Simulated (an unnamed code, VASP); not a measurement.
# ZrO2 (Cubic zirconia) in two plane-wave programs, part 2 of 2

Wanted: the spread between two codes on one cell, functional and k mesh. The cell is taken from a series of runs on this material, whose earlier steps may have relaxed, scaled, displaced or heated it; both programs get it as it stands.

VASP 6.6.1 and the unnamed code.

So far: Starting point; VASP: zone-centre phonons, PBE.

### Step 2. VASP: zone-centre phonons, PBE (continued)

Level of this step: PBE; plane waves and PAW (O, Zr_sv) (VASP).

Numbers of over 12 decimals in the logs are rounded to 6 here.

From OUTCAR (step 2):

```text
ion  position               nearest neighbor table
   1  0.250  0.250  0.250-   3 2.24   3 2.24   3 2.24   3 2.24
   2  0.750  0.750  0.750-   3 2.24   3 2.24   3 2.24   3 2.24
   3  0.000  0.000  0.000-   2 2.24   2 2.24   2 2.24   1 2.24   2 2.24   1 2.24   1 2.24   1 2.24

  LATTYP: Found a face centered cubic cell.
 ALAT       =     5.1832053262

 Subroutine GETGRP returns: Found 48 space group operations
 (whereof 48 operations were pure point group operations)

The static configuration has the point symmetry O_h .

 Found     29 irreducible k-points:

   k-points           NKPTS =     29   k-points in BZ     NKDIM =     29   number of bands    NBANDS=     18

   dimension x,y,z NGX =    30 NGY =   30 NGZ =   30
   dimension x,y,z NGXF=    60 NGYF=   60 NGZF=   60

   ENCUT  =  600.0 eV  44.10 Ry    6.64 a.u.   7.32  7.32  7.32*2*pi/ulx,y,z

   NELECT =      24.0000    total number of electrons

 k-points in reciprocal lattice and weights: Automatic mesh
   0.00000000  0.00000000  0.00000000       0.002
   0.12500000  0.00000000  0.00000000       0.016
   0.25000000  0.00000000  0.00000000       0.016
   0.37500000  0.00000000  0.00000000       0.016
   0.50000000  0.00000000  0.00000000       0.008
   0.12500000  0.12500000  0.00000000       0.012
   0.25000000  0.12500000  0.00000000       0.047
   0.37500000  0.12500000  0.00000000       0.047
   0.50000000  0.12500000  0.00000000       0.047
[...]
-0.37500000  0.50000000  0.12500000       0.023
  -0.25000000  0.50000000  0.25000000       0.012

 average (electrostatic) potential at core
       1 -67.0994       2 -67.0994       3 -76.7801

  Total       -1.8435504     -1.8435504     -1.8435504      0.0000000      0.0000000      0.0000000
  in kB      -84.8458020    -84.8458020    -84.8458020      0.0000000      0.0000000      0.0000000
  external PRESSURE =     -84.8458020 kB  Pullay stress =       0.0000000 kB

  energy-cutoff  :      600.00
  volume of cell :       34.81
      direct lattice vectors                 reciprocal lattice vectors
     0.000000000  2.591602663  2.591602663    -0.192930810  0.192930810  0.192930810
     2.591602663  0.000000000  2.591602663     0.192930810 -0.192930810  0.192930810
     2.591602663  2.591602663  0.000000000     0.192930810  0.192930810 -0.192930810

 POSITION                                       TOTAL-FORCE (eV/Angst)
 -----------------------------------------------------------------------------------
      1.29580      1.29580      1.29580         0.000000      0.000000      0.000000
      3.88740      3.88740      3.88740        -0.000000     -0.000000     -0.000000
      0.00000      0.00000      0.00000        -0.000000     -0.000000     -0.000000
 -----------------------------------------------------------------------------------
    total drift:                                0.000000     -0.000000      0.000000

 MACROSCOPIC STATIC DIELECTRIC TENSOR (including local field effects in DFT)
 ------------------------------------------------------
           5.880497     0.000000     0.000000
           0.000000     5.880497    -0.000000
          -0.000000     0.000000     5.880497
 ------------------------------------------------------

 PIEZOELECTRIC TENSOR (including local field effects)  for field in x, y, z        (C/m^2)
          XX          YY          ZZ          XY          YZ          ZX
  --------------------------------------------------------------------------------
  x     0.00000     0.00000     0.00000     0.00000     0.00000     0.00000
  y     0.00000     0.00000     0.00000     0.00000     0.00000     0.00000
  z     0.00000     0.00000     0.00000     0.00000     0.00000     0.00000

 BORN EFFECTIVE CHARGES (including local field effects) (in |e|, cummulative output)
 ---------------------------------------------------------------------------------
 ion    1
    1    -2.87320     0.00000     0.00000
    2     0.00000    -2.87320     0.00000
    3     0.00000     0.00000    -2.87320
 ion    2
    1    -2.87320     0.00000     0.00000
    2     0.00000    -2.87320     0.00000
    3     0.00000     0.00000    -2.87320
 ion    3
    1     5.74639     0.00000     0.00000
    2    -0.00000     5.74639     0.00000
    3     0.00000     0.00000     5.74639

 Eigenvectors and eigenvalues of the dynamical matrix
 ----------------------------------------------------

   1 f  =   15.532829 THz    97.595642 2PiTHz  518.119401 cm-1    64.238590 meV
             X         Y         Z           dx          dy          dz
      1.295801  1.295801  1.295801     0.004669    0.183942   -0.682747
      3.887404  3.887404  3.887404    -0.004669   -0.183942    0.682747
      0.000000  0.000000  0.000000    -0.000000   -0.000000    0.000000

   2 f  =   15.532829 THz    97.595642 2PiTHz  518.119401 cm-1    64.238590 meV
             X         Y         Z           dx          dy          dz
      1.295801  1.295801  1.295801     0.021637    0.682405    0.183997
      3.887404  3.887404  3.887404    -0.021637   -0.682405   -0.183997
      0.000000  0.000000  0.000000     0.000000    0.000000    0.000000

   3 f  =   15.532829 THz    97.595642 2PiTHz  518.119401 cm-1    64.238590 meV
             X         Y         Z           dx          dy          dz
      1.295801  1.295801  1.295801     0.706760   -0.022107   -0.001122
      3.887404  3.887404  3.887404    -0.706760    0.022107    0.001122
      0.000000  0.000000  0.000000    -0.000000    0.000000    0.000000

   4 f  =    5.188460 THz    32.600058 2PiTHz  173.068410 cm-1    21.457738 meV
             X         Y         Z           dx          dy          dz
      1.295801  1.295801  1.295801     0.047533    0.397431    0.458121
      3.887404  3.887404  3.887404     0.047533    0.397431    0.458121
      0.000000  0.000000  0.000000    -0.039828   -0.333007   -0.383859

   5 f  =    5.188460 THz    32.600058 2PiTHz  173.068410 cm-1    21.457738 meV
             X         Y         Z           dx          dy          dz
      1.295801  1.295801  1.295801    -0.058693   -0.454355    0.400253
      3.887404  3.887404  3.887404    -0.058693   -0.454355    0.400253
      0.000000  0.000000  0.000000     0.049178    0.380704   -0.335372

   6 f  =    5.188460 THz    32.600058 2PiTHz  173.068410 cm-1    21.457738 meV
             X         Y         Z           dx          dy          dz
      1.295801  1.295801  1.295801    -0.603640    0.075473   -0.002843
      3.887404  3.887404  3.887404    -0.603640    0.075473   -0.002843
      0.000000  0.000000  0.000000     0.505790   -0.063238    0.002382

   7 f/i=    0.000818 THz     0.005143 2PiTHz    0.027301 cm-1     0.003385 meV
             X         Y         Z           dx          dy          dz
      1.295801  1.295801  1.295801    -0.014593    0.232838   -0.274750
      3.887404  3.887404  3.887404    -0.014593    0.232838   -0.274750
      0.000000  0.000000  0.000000    -0.034833    0.555767   -0.655806

   8 f/i=    0.000818 THz     0.005143 2PiTHz    0.027301 cm-1     0.003385 meV
             X         Y         Z           dx          dy          dz
      1.295801  1.295801  1.295801     0.020005   -0.274026   -0.233288
      3.887404  3.887404  3.887404     0.020005   -0.274026   -0.233288
      0.000000  0.000000  0.000000     0.047751   -0.654080   -0.556840

   9 f/i=    0.000818 THz     0.005143 2PiTHz    0.027301 cm-1     0.003385 meV
             X         Y         Z           dx          dy          dz
      1.295801  1.295801  1.295801    -0.359584   -0.024695   -0.001829
      3.887404  3.887404  3.887404    -0.359584   -0.024695   -0.001829
      0.000000  0.000000  0.000000    -0.858300   -0.058944   -0.004364

 MACROSCOPIC STATIC DIELECTRIC TENSOR IONIC CONTRIBUTION
 ------------------------------------------------------
          65.758952     0.000000    -0.000000
           0.000000    65.758952     0.000000
          -0.000000     0.000000    65.758952
 ------------------------------------------------------

 ELASTIC MODULI CONTR FROM IONIC RELAXATION (kBar)
 Direction    XX          YY          ZZ          XY          YZ          ZX
 --------------------------------------------------------------------------------
 XX          -0.0000      0.0000      0.0000     -0.0000     -0.0000     -0.0000
 YY           0.0000     -0.0000     -0.0000     -0.0000      0.0000     -0.0000
 ZZ           0.0000     -0.0000     -0.0000     -0.0000      0.0000     -0.0000
 XY          -0.0000     -0.0000     -0.0000   -107.8959     -0.0000     -0.0000
 YZ          -0.0000      0.0000      0.0000     -0.0000   -107.8959      0.0000
 ZX          -0.0000     -0.0000     -0.0000     -0.0000      0.0000   -107.8959
 --------------------------------------------------------------------------------

 PIEZOELECTRIC TENSOR IONIC CONTR  for field in x, y, z        (C/m^2)
          XX          YY          ZZ          XY          YZ          ZX
  --------------------------------------------------------------------------------
  x    -0.00000     0.00000     0.00000     0.00000    -0.00000    -0.00000
  y    -0.00000     0.00000     0.00000     0.00000    -0.00000     0.00000
  z    -0.00000     0.00000    -0.00000     0.00000    -0.00000    -0.00000
```

### Step 3. The unnamed code: zone-centre phonons, PBE

The unnamed code runs on its PAW soft_1 files.

The same cell, functional and mesh now go to the unnamed code, which takes its cutoff from its data sets.

input.yaml reads:

```yaml
crystal:
  lattice:
    - [0.0, 2.5916026631, 2.5916026631]
    - [2.5916026631, 0.0, 2.5916026631]
    - [2.5916026631, 2.5916026631, 0.0]
  atoms:
    - { symbol: O, position: [0.25, 0.25, 0.25] }
    - { symbol: O, position: [0.75, 0.75, 0.75] }
    - { symbol: Zr, position: [0.0, 0.0, 0.0] }
kpoints:
  mp_grid: { grid: [8, 8, 8] }
hamiltonian:
  xc: pbe
  pseudopotentials: { kind: paw, paw: { folder: soft_1 } }
scf:
  occupations: { method: fixed }
output:
  eigenvalues: true
phonons:
  method: dfpt
  dielectric: true
  rigid_motions: translations
```

On the command line:

```sh
dft run input.yaml --threads 4 --pin off --max-ram 10240MiB --backend cpu --events-out ev --progress --plain --runs-dir out
```

What it wrote:

```text
Engine: dft, x86_64-unknown-linux-gnu
Pseudopotentials: kind: paw
Pseudopotential: O, paw, valence charge 6, recommended cutoff 420 eV (normal), soft_1/O.paw
Pseudopotential: Zr, paw, valence charge 12, recommended cutoff 420 eV (normal), soft_1/Zr.paw
Functional definition: PBE
  parameter kappa = 0.804
  parameter beta = 0.066725
  exchange = pbe_x(kappa = kappa, mu = beta*pi^2/3)
  correlation = pbe_c(beta = beta)
Crystal: 3 atoms, lattice volume = 34.813 Å³
Basis set: ecut = 420 eV, 701 PW (Γ), exchange–correlation on 50×50×50 points (8 copies of the dense FFT grid, shifted against one another)
Bands: 16, of which v1, the nominal top of the filled ones, is band 12 counted from 1 (11 counted from 0)
Symmetry: 48 space group operations
k-points: 95 of 512 (irreducible under 4 space group operations, time reversal used)
Non-local potential: O, projectors of the file, l = 0: 2, l = 1: 2, l = 2: 1
Non-local potential: Zr, projectors of the file, l = 0: 3, l = 1: 2, l = 2: 2, l = 3: 1
PAW form: soft (Blöchl's): semilocal exchange-correlation on the pseudo side does not see the compensation charge
PAW one-centre angular grid: O, 110 points (default); XC on 64 Gauss nodes
PAW one-centre angular grid: Zr, 590 points (default); XC on 64 Gauss nodes
Initial density: superposition of atomic densities (chi_scale 0.1, normalization cell, long waves kept (reshape's long-wave potential 0.00 eV rms))
Initial wavefunctions: pseudopotential atomic-orbital guess
Functional: x = pbe(κ = 0.804, μ = 0.219515), c = pbe(β = 0.066725)
SCF iter   1: F=—  HF=-5323.854641 eV  |F-HF|=—  |Δ(HF+E_count)|=         —  Δρ=5.37e-2  dr2=9.83e-1  ethr=3.10e-3  ⟨swp⟩=4.0  Hψ=6591  notcnv=0  defer=190
preconditioner: auto → none  [insulator: Δε(μ)=3.592 eV  Ē_g=17.034 eV  n_scr=14 (ndim 8)  ℏωp=29.5 eV  f_vac=0.000  ε∞_Penn≈4.0]
SCF iter   2: F=—  HF=-5323.830415 eV  |F-HF|=—  |Δ(HF+E_count)|=   2.42e-2  Δρ=4.12e-2  dr2=3.30e-1  ethr=3.10e-3  ⟨swp⟩=2.5  Hψ=3095  notcnv=0  defer=190
SCF iter   3: F=—  HF=-5323.822001 eV  |F-HF|=—  |Δ(HF+E_count)|=   8.41e-3  Δρ=1.78e-2  dr2=1.30e-1  ethr=1.38e-3  ⟨swp⟩=2.0  Hψ=2346  notcnv=0  defer=190
SCF iter   4: F=—  HF=-5323.816426 eV  |F-HF|=—  |Δ(HF+E_count)|=   5.57e-3  Δρ=2.49e-3  dr2=1.24e-3  ethr=5.44e-4  ⟨swp⟩=2.1  Hψ=2374  notcnv=0  defer=190
SCF iter   5: F=—  HF=-5323.817395 eV  |F-HF|=—  |Δ(HF+E_count)|=   9.68e-4  Δρ=5.00e-4  dr2=5.94e-5  ethr=5.19e-6  ⟨swp⟩=2.0  Hψ=2836  notcnv=0  defer=190
SCF iter   6: F=—  HF=-5323.817396 eV  |F-HF|=—  |Δ(HF+E_count)|=   1.35e-6  Δρ=9.14e-5  dr2=2.61e-6  ethr=2.47e-7  ⟨swp⟩=2.1  Hψ=2072  notcnv=0
SCF iter   7: F=—  HF=-5323.817397 eV  |F-HF|=—  |Δ(HF+E_count)|=   8.01e-7  Δρ=1.45e-5  dr2=6.76e-8  ethr=1.09e-8  ⟨swp⟩=2.0  Hψ=2107  notcnv=0
SCF iter   8: F=—  HF=-5323.817397 eV  |F-HF|=—  |Δ(HF+E_count)|=   2.02e-8  Δρ=1.08e-6  dr2=2.26e-10  ethr=2.82e-10  ⟨swp⟩=2.0  Hψ=2569  notcnv=0
SCF iter   9: F=-5323.817397 eV  HF=-5323.817397 eV  |F-HF|=3.64e-12  |Δ(HF+E_count)|=  4.40e-10  Δρ=9.02e-8  dr2=1.19e-12  ethr=1.00e-12  ⟨swp⟩=8.0  Hψ=8639  notcnv=0
SCF 1 converged in 9 iterations: F = -5323.817397 eV  dr2 = 1.19e-12
  greatest PAW one-centre occupation: 0.997 electrons in one spin orbital (limit 2), on the Zr atom at site 2 (counted from 0), in its partial waves of l = 0
DFPT response loops at Γ: preconditioner auto → none (the input reference at scf.mixing.eps_inf says where Resta's filter doesn't serve); β = 0.50; Broyden in place of MSR1
SCF converged after 9 iterations
Free energy (F): -5323.817397 eV
Harris-Foulkes:  -5323.817397 eV  (|F-HF|=3.64e-12)
Internal energy: -5323.817397 eV  (E = F + TS)
E sigma→0 (E₀):  -5323.817397 eV
Fermi energy:    11.236862 eV
--- Per-component energies (eV) ---
  E_band       = -82.521036
  E_kinetic    = 651.699335
  E_local      = -1153.675710  (includes V_loc(G=0)·N_el)
  E_nonlocal   = 175.522704
  E_hartree    = 395.220276
  E_xc         = -299.215891
  E_vxc        = -367.223146  (∫ρ·V_xc dr)
  E_paw        = -3287.930985  (= ΣΔE_a)
  E_vpaw       = -179.286257  (= ΣTr[D̂ρ^β])
  E_aug_tail   = 0.001492  (compensation charges beyond the density's cutoff)
  E_ewald      = -1805.438617
  E_smearing   = -0.000000  (= −TS)
  E_closure    = -0.000000  (closes the sum)
  Σ components = -5323.817397   (vs F -5323.817397, Δ=0.00e0)
--- Band table (eV; the first three rows and the last of 95) ---
  k-point 0: bands = [... 8 lower, 6.3132, 10.7250, 10.7250, 10.7250, 14.4470, 14.4470, 17.4129, 19.9596]
  k-point 1: bands = [... 8 lower, 6.6925, 10.3604, 10.4658, 10.4658, 14.7009, 14.7009, 17.8862, 19.4968]
  k-point 2: bands = [... 8 lower, 7.5960, 9.6379, 10.0005, 10.0005, 15.0664, 15.0664, 17.6696, 19.3751]
  k-point 94: bands = [... 8 lower, 8.9533, 8.9533, 9.9246, 11.0515, 15.4414, 15.5461, 17.0649, 17.0649]
--- Phonons (Γ-DFPT): 2 representative perturbations + reference, on 95 of 512 k-points (Σ response iterations 6) ---
  k mesh reduced under 4 symmetry operations, with k and −k counted as one. Each operation leaves every solved perturbation unchanged. A smaller set is not considered because the run solves the response to a homogeneous field
  ASR residual: 5.737e-5 → 0.000e0 eV/Å²; symmetrization residual: 2.732e-6 eV/Å²
  ASR residual per site (eV/Å²): 2.23e-5 2.23e-5 5.74e-5
  Γ frequencies (cm⁻¹): 0.00 0.00 0.00 168.31 168.31 168.31 516.69 516.69 516.69
  ε∞ (high-frequency dielectric tensor):
        5.878598    -0.000000    -0.000000
        0.000000     5.878598     0.000000
       -0.000000    -0.000000     5.878598
  ε⁰ (static dielectric tensor: ions relaxed, cell fixed):
       75.469108    -0.000000     0.000000
       -0.000000    75.469108     0.000000
        0.000000     0.000000    75.469108
  ε⁰ − ε∞ (ionic part):
       69.590511    -0.000000     0.000000
       -0.000000    69.590511     0.000000
        0.000000     0.000000    69.590511
  softest optical mode at Γ: 168.31 cm⁻¹; the repairs (sum rule, projections) moved no ω² at Γ by more than (0.89 cm⁻¹)²
  Born effective charges Z* (e; rows j = field, columns β = displacement):
    site 0:
        -2.87403    0.00000   -0.00000
         0.00000   -2.87403   -0.00000
         0.00000   -0.00000   -2.87403
    site 1:
        -2.87403    0.00000   -0.00000
         0.00000   -2.87403   -0.00000
         0.00000   -0.00000   -2.87403
    site 2:
         5.74806   -0.00000    0.00000
        -0.00000    5.74806    0.00000
         0.00000    0.00000    5.74806
  Z* charge neutrality: 2.108e-5 e pre-enforcement
  k-mesh period / interband length: 29.3 Å / 1.33 Å = 22.05 at k = (0.0000, 0.0000, 0.0000), direct gap 3.722 eV — 14 or more, which is no proof of convergence
  optical modes at Γ without the LO–TO term, one row a degenerate level:
      ω (cm⁻¹)  modes    IR ((D/Å)²/amu)
        168.31      3            96.5350
        516.69      3             0.0000
  optical modes at Γ + LO–TO along q̂ = [1.0000, 0.0000, 0.0000]:
      ω (cm⁻¹)  modes    IR ((D/Å)²/amu)
        168.31      2            64.3567
        516.69      3             0.0000
        603.07      1            32.1783
  optical modes at Γ + LO–TO along q̂ = [0.0000, 1.0000, 0.0000]:
      ω (cm⁻¹)  modes    IR ((D/Å)²/amu)
        168.31      2            64.3567
        516.69      3             0.0000
        603.07      1            32.1783
  optical modes at Γ + LO–TO along q̂ = [0.0000, 0.0000, 1.0000]:
      ω (cm⁻¹)  modes    IR ((D/Å)²/amu)
        168.31      2            64.3567
        516.69      3             0.0000
        603.07      1            32.1783
```

Run time: 4.3 s. Hardware: 4 threads of Intel Xeon Platinum 8581C at 2.30GHz (Emerald Rapids), shared host; peak memory 0.55 GiB.

### Step 4. Differences

Known differences besides the potentials themselves: fixed occupations in the unnamed code, narrow Gaussian smearing in VASP; the cutoff is 420 eV in the unnamed code and 600 eV in VASP. Total energies have different zeros and are not compared.

Both answers:

```tsv
quantity	unnamed code	VASP	difference
ε∞ xx	5.88	5.88	-0.03 %
ε∞ yy	5.88	5.88	-0.03 %
ε∞ zz	5.88	5.88	-0.03 %
Born charge of O1 (mean of the diagonal) (e)	-2.87	-2.87	0.00
Born charge of Zr3 (mean of the diagonal) (e)	5.75	5.75	0.00
optical mode 1 to 3 (cm⁻¹)	168.3	173.1	-2.75 %
optical mode 4 to 6 (cm⁻¹)	516.7	518.1	-0.28 %
```

Modes are paired by rising frequency, not by their patterns, so a pair may set unlike modes beside each other; they are those without the splitting of longitudinal modes.

### Step 5. Results

* r.m.s. difference of the optical zone-centre modes, each program's sorted by frequency (zone-centre phonons, PBE): 3.5 cm⁻¹
* difference in optical mode 1 to 3 (zone-centre phonons, PBE): -2.7 %

**Reading.** The r.m.s. difference of the optical zone-centre modes, each program's sorted by frequency is 3.5 cm⁻¹ (zone-centre phonons, PBE). Among the rows given in per cent, the largest difference of the zone-centre phonons, PBE pair is in optical mode 1 to 3, -2.7 %. How closely two codes agree says nothing of how well the functional describes the real material.

[Lines on the potential files, build, host, timing and source positions are cut from VASP's logs without a mark.]

[Logs are printed without paths, hosts, clocks, repeated set-up lines and the standing remarks that a program may print on its own settings, such as how far it seeks lower states.]

[Hosts, paths, dates, database ids (printed as entryN), source tags and the programs' standing remarks are cut or masked in the printed files.]

[VASP runs that did not converge can be left out without a line of their own.]
